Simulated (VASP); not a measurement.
# CaSe: convergence, energy along a vibration (SMASS = -2)

CaSe, Fm-3m (no. 225), atoms displaced along the mode, 2 atoms in the cell. PBE, energy along a line of displacements; PAW potentials Se, Ca_sv (PBE set). VASP 6.6.1.

Wanted: harmonic frequency within 1 %.

Space group without the displacement: Fm-3m (no. 225); Mode: optical mode at Gamma along [111].

POSCAR of the starting run:
```
CaSe
1.0
    0.0000000000      2.9560000000      2.9560000000
    2.9560000000      0.0000000000      2.9560000000
    2.9560000000      2.9560000000      0.0000000000
Se Ca
1 1
Direct
    0.4973698821      0.4973698821      0.4973698821
    0.0051824703      0.0051824703      0.0051824703

    0.0038873143   0.0038873143   0.0038873143
   -0.0076596911  -0.0076596911  -0.0076596911
```

The series start from k mesh: 5 × 5 × 5; Cutoff (eV): 350; Step along the mode (Å): 0.02; Extrapolation between steps (IWAVPR): 11. Each series keeps the choices made before it, and each single choice may use up half of a tolerance.

## k mesh

| k mesh | Harmonic frequency (THz) | Time (s) |
|---|---|---|
| 2 × 2 × 2 | 1.674 | 24 |
| 3 × 3 × 3 | 4.932 | 30 |
| 4 × 4 × 4 | 5.277 | 51 |
| 5 × 5 × 5 | 5.355 | 81 |
| 6 × 6 × 6 | 5.378 | 110 |
| 7 × 7 × 7 (reference) | 5.385 | 154 |

Chosen: 6 × 6 × 6, the loosest value from which every tighter one stays within half of the tolerance.

## Cutoff (eV)

| Cutoff (eV) | Harmonic frequency (THz) | Time (s) |
|---|---|---|
| 190 | 5.77 | 54 |
| 230 | 5.366 | 47 |
| 270 | 5.376 | 49 |
| 310 | 5.374 | 59 |
| 350 | 5.378 | 110 |
| 400 (reference) | 5.376 | 106 |

Chosen: 230.

## Extrapolation between steps (IWAVPR)

| Extrapolation between steps (IWAVPR) | Harmonic frequency (THz) | Time (s) |
|---|---|---|
| 11 | 5.373 | 73 |
| 12 | 5.373 | 55 |
| 0 | 5.373 | 71 |

Chosen: 11; no other choice that stays within half of the tolerance saves 30 % of the time.

Also changed on the way: Step along the mode (Å): 0.08.

## All choices together

| Input | Harmonic frequency (THz) | Time (s) |
|---|---|---|
| defaults on a coarse mesh (naive) | 4.922 | 6.4 |
| chosen settings | 5.373 | 73 |
| reference settings throughout | 5.384 | 167 |

The tolerance is met.

## The input

INCAR:
```
SYSTEM = CaSe
GGA = PE ; PREC = Accurate
ENCUT = 230 ; EDIFF = 1E-7
ALGO = Normal ; LREAL = .FALSE.
LASPH = .TRUE. ; ISMEAR = 0
SIGMA = 0.03 ; ISYM = 0
LWAVE = .FALSE. ; LCHARG = .FALSE.
IBRION = 0 ; SMASS = -2
POTIM = 1 ; NSW = 9
NELMIN = 4 ; IWAVPR = 11
KPAR = 2
```

KPOINTS:
```
Automatic mesh
0
Gamma
  6 6 6
  0 0 0
```

POSCAR:
```
CaSe
1.0
    0.0000000000      2.9560000000      2.9560000000
    2.9560000000      0.0000000000      2.9560000000
    2.9560000000      2.9560000000      0.0000000000
Se Ca
1 1
Direct
    0.4894795282      0.4894795282      0.4894795282
    0.0207298811      0.0207298811      0.0207298811

    0.0155492573   0.0155492573   0.0155492573
   -0.0306387643  -0.0306387643  -0.0306387643
```

Commands:
```
cat potpaw_PBE.64/Se/POTCAR potpaw_PBE.64/Ca_sv/POTCAR > POTCAR
mpirun -np 2 vasp_std > vasp.out
```

The chosen input took VASP 6.6.1 73 s on 2 cores (Intel Xeon Platinum 8259CL @ 2.50GHz (Skylake/Cascade Lake)), a shared host.

## An input that fails: electronic threshold far too loose

It runs to its end, but against the unchanged starting input it is off by 21 % in the harmonic frequency.

Changes against the starting input:
```
- EDIFF = 1e-07
- NELMIN = 4
+ EDIFF = 0.1
```
